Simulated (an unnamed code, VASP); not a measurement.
# SnSe2: VASP beside the unnamed code, part 2 of 2

Wanted: the spread between two codes on one cell, functional and k mesh. The cell is taken from a series of runs on this material, whose earlier steps may have relaxed, scaled, displaced or heated it; both programs get it as it stands.

VASP 6.6.1 and the unnamed code.

So far. Step 2 (VASP: single point, HSE06): The run ends at a pressure of 2.61 GPa, with forces up to 0.32 eV/Å.

### 3. The unnamed code: single point, HSE06

Level of this step: the unnamed code beside VASP: Kohn-Sham DFT, plane waves, HSE06 (unnamed code).

Unnamed-code runs on PAW files that the input asks for by source.

The same cell, functional, mesh and smearing now go to the unnamed code, which takes its cutoff from its data sets.

input.yaml reads:

```yaml
crystal:
  lattice:
    - [3.811, 0.0, 0.0]
    - [-1.9055, 3.3004228138, 0.0]
    - [0.0, 0.0, 6.136]
  atoms:
    - { symbol: Sn, position: [0.0, 0.0, 0.0] }
    - { symbol: Se, position: [0.3333333333, 0.6666666667, 0.249] }
    - { symbol: Se, position: [0.6666666667, 0.3333333333, 0.751] }
kpoints:
  mp_grid: { grid: [6, 6, 4] }
scf:
  occupations: { method: fermi_dirac, width: 0.02 }
  n_extra_bands: 8
hamiltonian:
  xc: hse06
  pseudopotentials: { kind: paw, source: dft }
output:
  forces: true
  core_levels: { shells: { Sn: ["3d"], Se: ["3d"] }, add_spin: false }
```

Run with:

```sh
> dft run input.yaml --threads 4 --pin off --max-ram 8192MiB --backend cpu --events-out ev --progress --plain --runs-dir out
```

Numbers of over 12 decimals in the logs are rounded to 6 here.

What it wrote:

```text
scf.n_extra_bands = 8 over 27 filled bands (N_el = 54.0): the run solves 35 bands
Engine: dft, aarch64-unknown-linux-gnu
Pseudopotentials: kind: paw
Pseudopotential: Sn, paw, valence charge 22, recommended cutoff 640 eV (normal), Sn.paw
Pseudopotential: Se, paw, valence charge 16, recommended cutoff 580 eV (normal), Se.paw
Functional definition: HSE06
  parameter a = 0.25
  parameter omega = 0.11/bohr
  exchange = pbe_x - a*pbe_x_sr(omega) + a*exact_x_sr(omega)
  correlation = pbe_c
Crystal: 3 atoms, lattice volume = 77.178 Å³
Basis set: ecut = 640 eV, 2827 PW (Γ), exchange–correlation on 64×64×108 points (8 copies of the dense FFT grid, shifted against one another)
Bands: 35, of which v1, the nominal top of the filled ones, is band 27 counted from 1 (26 counted from 0)
Symmetry: 12 space group operations
Space group: P-3m1 (ITA 164), of the structure as read, at distance tolerance 4.3e-5 Å
k-points: 24 of 144
Non-local potential: Sn, projectors of the file, l = 0: 3, l = 1: 3, l = 2: 3, l = 3: 2
Non-local potential: Se, projectors of the file, l = 0: 2, l = 1: 2, l = 2: 3, l = 3: 1
PAW form: soft (Blöchl's): semilocal exchange-correlation on the pseudo side does not see the compensation charge
PAW frozen core: Sn, regenerated for the run's functional, and the local potential with it (the file was generated under x = pbe(κ = 0.804, μ = 0.219515), c = pbe(β = 0.066725))
PAW frozen core: Se, regenerated for the run's functional, and the local potential with it (the file was generated under x = pbe(κ = 0.804, μ = 0.219515), c = pbe(β = 0.066725))
PAW one-centre angular grid: Sn, 590 points (default); XC on 96 Gauss nodes
PAW one-centre angular grid: Se, 590 points (default); XC on 64 Gauss nodes
Initial density: superposition of atomic densities (chi_scale 0.1, normalization cell, long waves kept (reshape's long-wave potential 0.12 eV rms))
Initial wavefunctions: pseudopotential atomic-orbital guess
Functional: x = pbe(κ = 0.804, μ = 0.219515), c = pbe(β = 0.066725), warm-up for x = pbe(κ = 0.804, μ = 0.219515) + 0.25 (exact − pbe) at short range (hse, ω = 0.207870 Å⁻¹), c = pbe(β = 0.066725); HSE06 as pw.x's `hse` composes it (authors' and Libxc's form: `xc: wpbeh`)
SCF iter   1: F=—  HF=-20665.225856 eV  |F-HF|=—  |Δ(HF+E_count)|=         —  Δρ=4.60e-2  dr2=3.16e0  ethr=1.00e-1  ⟨swp⟩=7.6  Hψ=2440  notcnv=0
preconditioner: auto → none  [insulator: Δε(μ)=0.389 eV  Ē_g=11.771 eV  σ=0.020 eV  W_gap=1.00  n_scr=22 (ndim 8)  ℏωp=16.9 eV  f_vac=0.080  D(μ)=0.00/eV (n_scr^D=0)]
SCF iter   2: F=—  HF=-20664.831713 eV  |F-HF|=—  |Δ(HF+E_count)|=   3.94e-1  Δρ=2.67e-2  dr2=1.62e0  ethr=5.85e-3  ⟨swp⟩=5.1  Hψ=2310  notcnv=0  defer=2
iter 3 solved again at ethr=9.78e-5 eV; its pass at ethr=3.00e-3 eV (dr2=5.28e-2 eV) is discarded
SCF iter   3: F=—  HF=-20664.427549 eV  |F-HF|=—  |Δ(HF+E_count)|=   4.04e-1  Δρ=1.15e-2  dr2=5.40e-2  ethr=9.78e-5  ⟨swp⟩=3.3  Hψ=3870  notcnv=0  defer=2
SCF iter   4: F=—  HF=-20664.423410 eV  |F-HF|=—  |Δ(HF+E_count)|=   4.14e-3  Δρ=2.54e-3  dr2=3.74e-3  ethr=9.78e-5  ⟨swp⟩=3.1  Hψ=1823  notcnv=0
SCF iter   5: F=-20664.422679 eV  HF=-20664.422683 eV  |F-HF|=4.69e-6  |Δ(HF+E_count)|=   7.27e-4  Δρ=3.82e-4  dr2=4.33e-5  ethr=6.92e-6  ⟨swp⟩=4.3  Hψ=2439  notcnv=1  defer=2
SCF 1 stopped early in 5 iterations: F = -20664.422679 eV  dr2 = 4.33e-5
  greatest PAW one-centre occupation: 1.000 electrons in one spin orbital (limit 2), on the Sn atom at site 0 (counted from 0), in its partial waves of l = 0
Initial density: handed on by an earlier stage of this run
Initial wavefunctions: those handed on with the density
Functional: x = pbe(κ = 0.804, μ = 0.219515) + 0.25 (exact − pbe) at short range (hse, ω = 0.207870 Å⁻¹), c = pbe(β = 0.066725); HSE06 as pw.x's `hse` composes it (authors' and Libxc's form: `xc: wpbeh`)
Exchange kernel: α = 0.2500, screened, ω = 0.2079 Å⁻¹, Wigner–Seitz truncation, v(0) = 1046.5929 eV·Å³, q-mesh 6×6×4, nearest image of the exchange supercell L = 22.87 Å, pair-density grid 24×24×36, without the augmentation charges, whose exchange is taken in its separable form by FFT convolution over the k-point mesh (sized by the pseudopotential files, 30×30×54 at the most), smooth part of the exact exchange by density-matrix convolution
Frozen-core exchange: fock
SCF iter   1: F=—  HF=-20671.586084 eV  |F-HF|=—  |Δ(HF+E_count)|=         —  Δρ=4.98e-3  dr2=1.91e-2  ethr=8.02e-7  ⟨swp⟩=7.6  Hψ=4231  notcnv=0
preconditioner: auto → none  [insulator: Δε(μ)=1.525 eV  Ē_g=13.264 eV  σ=0.020 eV  W_gap=1.00  n_scr=22 (ndim 8)  ℏωp=16.9 eV  f_vac=0.120  D(μ)=0.00/eV (n_scr^D=0)]
SCF iter   2: F=—  HF=-20671.574346 eV  |F-HF|=—  |Δ(HF+E_count)|=   1.17e-2  Δρ=1.57e-3  dr2=2.40e-3  ethr=8.02e-7  ⟨swp⟩=4.0  Hψ=2884  notcnv=0
SCF iter   3: F=—  HF=-20671.586158 eV  |F-HF|=—  |Δ(HF+E_count)|=   1.18e-2  Δρ=1.05e-3  dr2=4.85e-4  ethr=8.02e-7  ⟨swp⟩=4.0  Hψ=2706  notcnv=0  defer=1
SCF iter   4: F=—  HF=-20671.586025 eV  |F-HF|=—  |Δ(HF+E_count)|=   1.33e-4  Δρ=2.10e-4  dr2=3.74e-5  ethr=8.02e-7  ⟨swp⟩=2.0  Hψ=1490  notcnv=0
SCF iter   5: F=—  HF=-20671.586207 eV  |F-HF|=—  |Δ(HF+E_count)|=   1.82e-4  Δρ=1.05e-4  dr2=7.12e-6  ethr=2.96e-8  ⟨swp⟩=4.0  Hψ=2391  notcnv=0
SCF iter   6: F=-20671.586205 eV  HF=-20671.586205 eV  |F-HF|=2.46e-8  |Δ(HF+E_count)|=   1.48e-6  Δρ=1.29e-5  dr2=9.44e-7  ethr=1.16e-8  ⟨swp⟩=3.0  Hψ=1718  notcnv=0
SCF 2 stopped early in 6 iterations: F = -20671.586205 eV  dr2 = 9.44e-7
  Residual-converged pass: ⟨swp⟩=3.9  Hψ=2195  notcnv=0  max |occ|·‖R‖ = 6.6e-6 eV (tolerance 6.7e-6 eV)  dr2=9.50e-7  dr2_onsite=5.10e-8  max |Δocc| = 1.0e-22
hybrid outer 1: dexx = +1.429e-2 eV, tail = 3.73e-5 eV
Exchange kernel: α = 0.2500, screened, ω = 0.2079 Å⁻¹, Wigner–Seitz truncation, v(0) = 1046.5929 eV·Å³, q-mesh 6×6×4, nearest image of the exchange supercell L = 22.87 Å, pair-density grid 24×24×36, without the augmentation charges, whose exchange is taken in its separable form by FFT convolution over the k-point mesh (sized by the pseudopotential files, 30×30×54 at the most), smooth part of the exact exchange by density-matrix convolution
Frozen-core exchange: fock
SCF iter   1: F=—  HF=-20671.586552 eV  |F-HF|=—  |Δ(HF+E_count)|=         —  Δρ=5.02e-5  dr2=2.86e-6  ethr=3.45e-7  ⟨swp⟩=4.7  Hψ=1912  notcnv=0
preconditioner: auto → none  [insulator: Δε(μ)=1.536 eV  Ē_g=13.266 eV  σ=0.020 eV  W_gap=1.00  n_scr=22 (ndim 8)  ℏωp=16.9 eV  f_vac=0.122  D(μ)=0.00/eV (n_scr^D=0)]
SCF iter   2: F=—  HF=-20671.586552 eV  |F-HF|=—  |Δ(HF+E_count)|=   1.48e-7  Δρ=1.55e-5  dr2=1.09e-7  ethr=4.63e-9  ⟨swp⟩=4.0  Hψ=2348  notcnv=0
SCF iter   3: F=—  HF=-20671.586553 eV  |F-HF|=—  |Δ(HF+E_count)|=   4.52e-7  Δρ=5.80e-6  dr2=2.18e-8  ethr=9.30e-11  ⟨swp⟩=4.3  Hψ=2551  notcnv=0  defer=3
SCF iter   4: F=—  HF=-20671.586553 eV  |F-HF|=—  |Δ(HF+E_count)|=   3.98e-9  Δρ=1.52e-6  dr2=1.38e-9  ethr=3.25e-11  ⟨swp⟩=3.0  Hψ=1699  notcnv=0
SCF iter   5: F=-20671.586553 eV  HF=-20671.586553 eV  |F-HF|=5.13e-10  |Δ(HF+E_count)|=   7.14e-9  Δρ=6.24e-7  dr2=2.96e-10  ethr=2.47e-12 (applied; sched 1.29e-12)  ⟨swp⟩=4.4  Hψ=2041  notcnv=0  defer=5
SCF 3 converged in 5 iterations: F = -20671.586553 eV  dr2 = 2.96e-10
  Residual-converged pass: ⟨swp⟩=3.0  Hψ=1959  notcnv=0  max |occ|·‖R‖ = 5.1e-7 eV (tolerance 5.4e-7 eV)  dr2=2.90e-10  dr2_onsite=5.66e-10  max |Δocc| = 1.2e-25
hybrid outer 2: dexx = +6.625e-7 eV, tail = 1.11e-8 eV, Δε = 4.98e-3 eV (about 1.11e-4 eV left of the loop's levels), ΔF = 3.98e-3 eV/Å (tail 4.60e-4)
── core hole 1/2: 3d of Sn 0 ──
── 3d of Sn 0: 476.282 eV over the cell without the hole, in 20 iterations ──
── core hole 2/2: 3d of Se 1 ──
── 3d of Se 1: 43.175 eV over the cell without the hole, in 20 iterations ──
hybrid SCF converged: 2 outer / 11 inner (+5 warm-up), last move |dexx| = 6.62e-7 eV, tail = 1.11e-8 eV
Stability not checked: this state was not tested for a lower state beside it, because the functional holds exact exchange (a hybrid, or Hartree-Fock), whose exchange loop this test does not read (fock_operator; see scf.lower_state_search)
Free energy (F): -20671.586553 eV
Frozen-core exchange: fock
Harris-Foulkes:  -20671.586553 eV  (|F-HF|=5.13e-10)
Internal energy: -20671.586553 eV  (E = F + TS)
E sigma→0 (E₀):  -20671.586553 eV
Fermi energy:    9.550090 eV
--- Per-component energies (eV) ---
  E_band       = -1665.269355
  E_kinetic    = 1159.006939
  E_local      = -10941.396037  (includes V_loc(G=0)·N_el)
  E_nonlocal   = -1029.123725
  E_hartree    = 4446.921275
  E_xc         = -426.491426
  E_vxc        = -402.008517  (∫ρ·V_xc dr)
  E_exx        = -240.740569  (= α·E_x^exact, valence–valence)
  E_paw        = -7391.908850  (= ΣΔE_a)
  E_vpaw       = 1135.890341  (= ΣTr[D̂ρ^β])
  E_aug_tail   = -0.000332  (compensation charges beyond the density's cutoff)
  E_ewald      = -6245.068353
  E_core_change = -2.785478  (= ΣΔE_core)
  E_smearing   = -0.000000  (= −TS)
  E_closure    = 0.000001  (closes the sum)
  Σ components = -20671.586553   (vs F -20671.586553, Δ=0.00e0)
--- Forces (eV/Å), atoms counted from 1 ---
  atom   1  Sn     0.00000000    -0.00000000     0.00000000
  atom   2  Se    -0.00000000     0.00000000     0.32822388
  atom   3  Se    -0.00000000    -0.00000000    -0.32822388
  max |Σ_I F_I| component: 7.40e-17 eV/Å
--- Band table (eV; the first three rows and the last of 24) ---
  k-point 0: bands = [... 23 lower, 8.0769, 8.4392, 8.4392, 8.7887, 10.7149, 12.5995, 14.4172, 14.4172]
  k-point 1: bands = [... 23 lower, 8.0192, 8.0192, 8.5281, 8.5281, 11.5481, 12.6123, 14.2617, 14.2617]
  k-point 2: bands = [... 23 lower, 7.9768, 7.9768, 8.6025, 8.6025, 12.1068, 12.5823, 14.1156, 14.1156]
  k-point 23: bands = [... 23 lower, 4.2335, 4.7820, 8.4161, 8.4161, 12.2509, 14.4935, 14.4935, 16.1163]
  guard bands above this table: 4 of the run's 35 bands. The solve was not asked for them (output.publish_guard_bands: true or output.eigenvalues: true publishes all)
--- Core levels from the valence top, as differences alone (the bands leave a gap at the count of the electrons; a hole's nearest image at 3.8 Å) ---
  the holes have no spin, as output.core_levels.add_spin types it
  atom         alike  shell      binding/eV   shift/eV difference/eV images/eV   SCF
  Sn 0             1     3d               –     +0.000       476.282         –    20
  Se 1             2     3d               –     +0.000        43.175         –    20
  the dataset of Sn with a 3d hole: scattering error 0.003 eV; free atom: Dirac core, large and small components
  the two lines of Sn's 3d: 3d3/2 +5.041 eV and 3d5/2 -3.361 eV off its levels, 2 : 3 in strength
  the dataset of Se with a 3d hole: scattering error 0.001 eV; free atom: Dirac core, large and small components
  the two lines of Se's 3d: 3d3/2 +0.507 eV and 3d5/2 -0.338 eV off its levels, 2 : 3 in strength
  the highest filled level without a hole stands at 8.7887 eV, at the point (0.0000, 0.0000, 0.0000)
  the images' leading term is +4.2818 eV over the dielectric constant and drops out of the shifts between sites that screen alike; how each hole's potential is aligned does not: type output.core_levels.eps_inf
```

It took 2.4 min on 4 threads of Arm Neoverse V1, shared host; peak memory 6.3 GiB.

The column dr2 measures how far the density is from self-consistency, as an energy; F and HF (Harris–Foulkes) agree once it is small.

### 4. Comparison

Known differences besides the potentials themselves: exact exchange at q = 0 is treated differently, which shows on coarse meshes; VASP keeps PBE cores, the unnamed code makes them for the functional; the data sets hold 54 valence electrons in the unnamed code (on PAW files that the input asks for by source) and 26 in VASP; the cutoff is 640 eV in the unnamed code and 400 eV in VASP; VASP takes a coarser grid for exact exchange (PRECFOCK = Fast). Total energies have different zeros and are not compared.

The two programs side by side:

```csv
quantity,unnamed code,VASP,difference
gap on the k mesh (eV),1.535,1.534,+0.001
```

Forces (eV/Å; atoms numbered as in POSCAR):

```csv
atom,"unnamed code x, y, z","VASP x, y, z"
Sn1,"0.000, 0.000, 0.000","0.000, 0.000, 0.000"
Se2,"0.000, 0.000, 0.328","0.000, 0.000, 0.315"
Se3,"0.000, 0.000, -0.328","0.000, 0.000, -0.315"
```

The forces differ by 6.1 meV/Å r.m.s., which is 4.1 % of the r.m.s. force of 0.149 eV/Å (both taken over all components). A gap on the mesh is an upper bound, since the band edges may lie between its points.

### 5. Outcome

```
r.m.s. force difference (single point, HSE06) : 6.1 meV/Å
```

In words: The r.m.s. force difference is 6.1 meV/Å (single point, HSE06), within the 12 meV/Å picked in this series as the mark of a large difference. The data sets hold unlike numbers of valence electrons (54 in the unnamed code and 26 in VASP), so part of the differences may come from the potentials. Such differences can come from data sets, numerical settings and the points named under the comparisons, not from the functional's error against experiment.

[Lines on the potential files, build, host, timing and source positions are cut from VASP's logs without a mark.]

[Logs are printed without paths, hosts, clocks, repeated set-up lines and the standing remarks that a program may print on its own settings, such as how far it seeks lower states.]

[Hosts, paths, dates, database ids (printed as entryN), source tags and the programs' standing remarks are cut or masked in the printed files.]

[VASP runs that did not converge can be left out without a line of their own.]
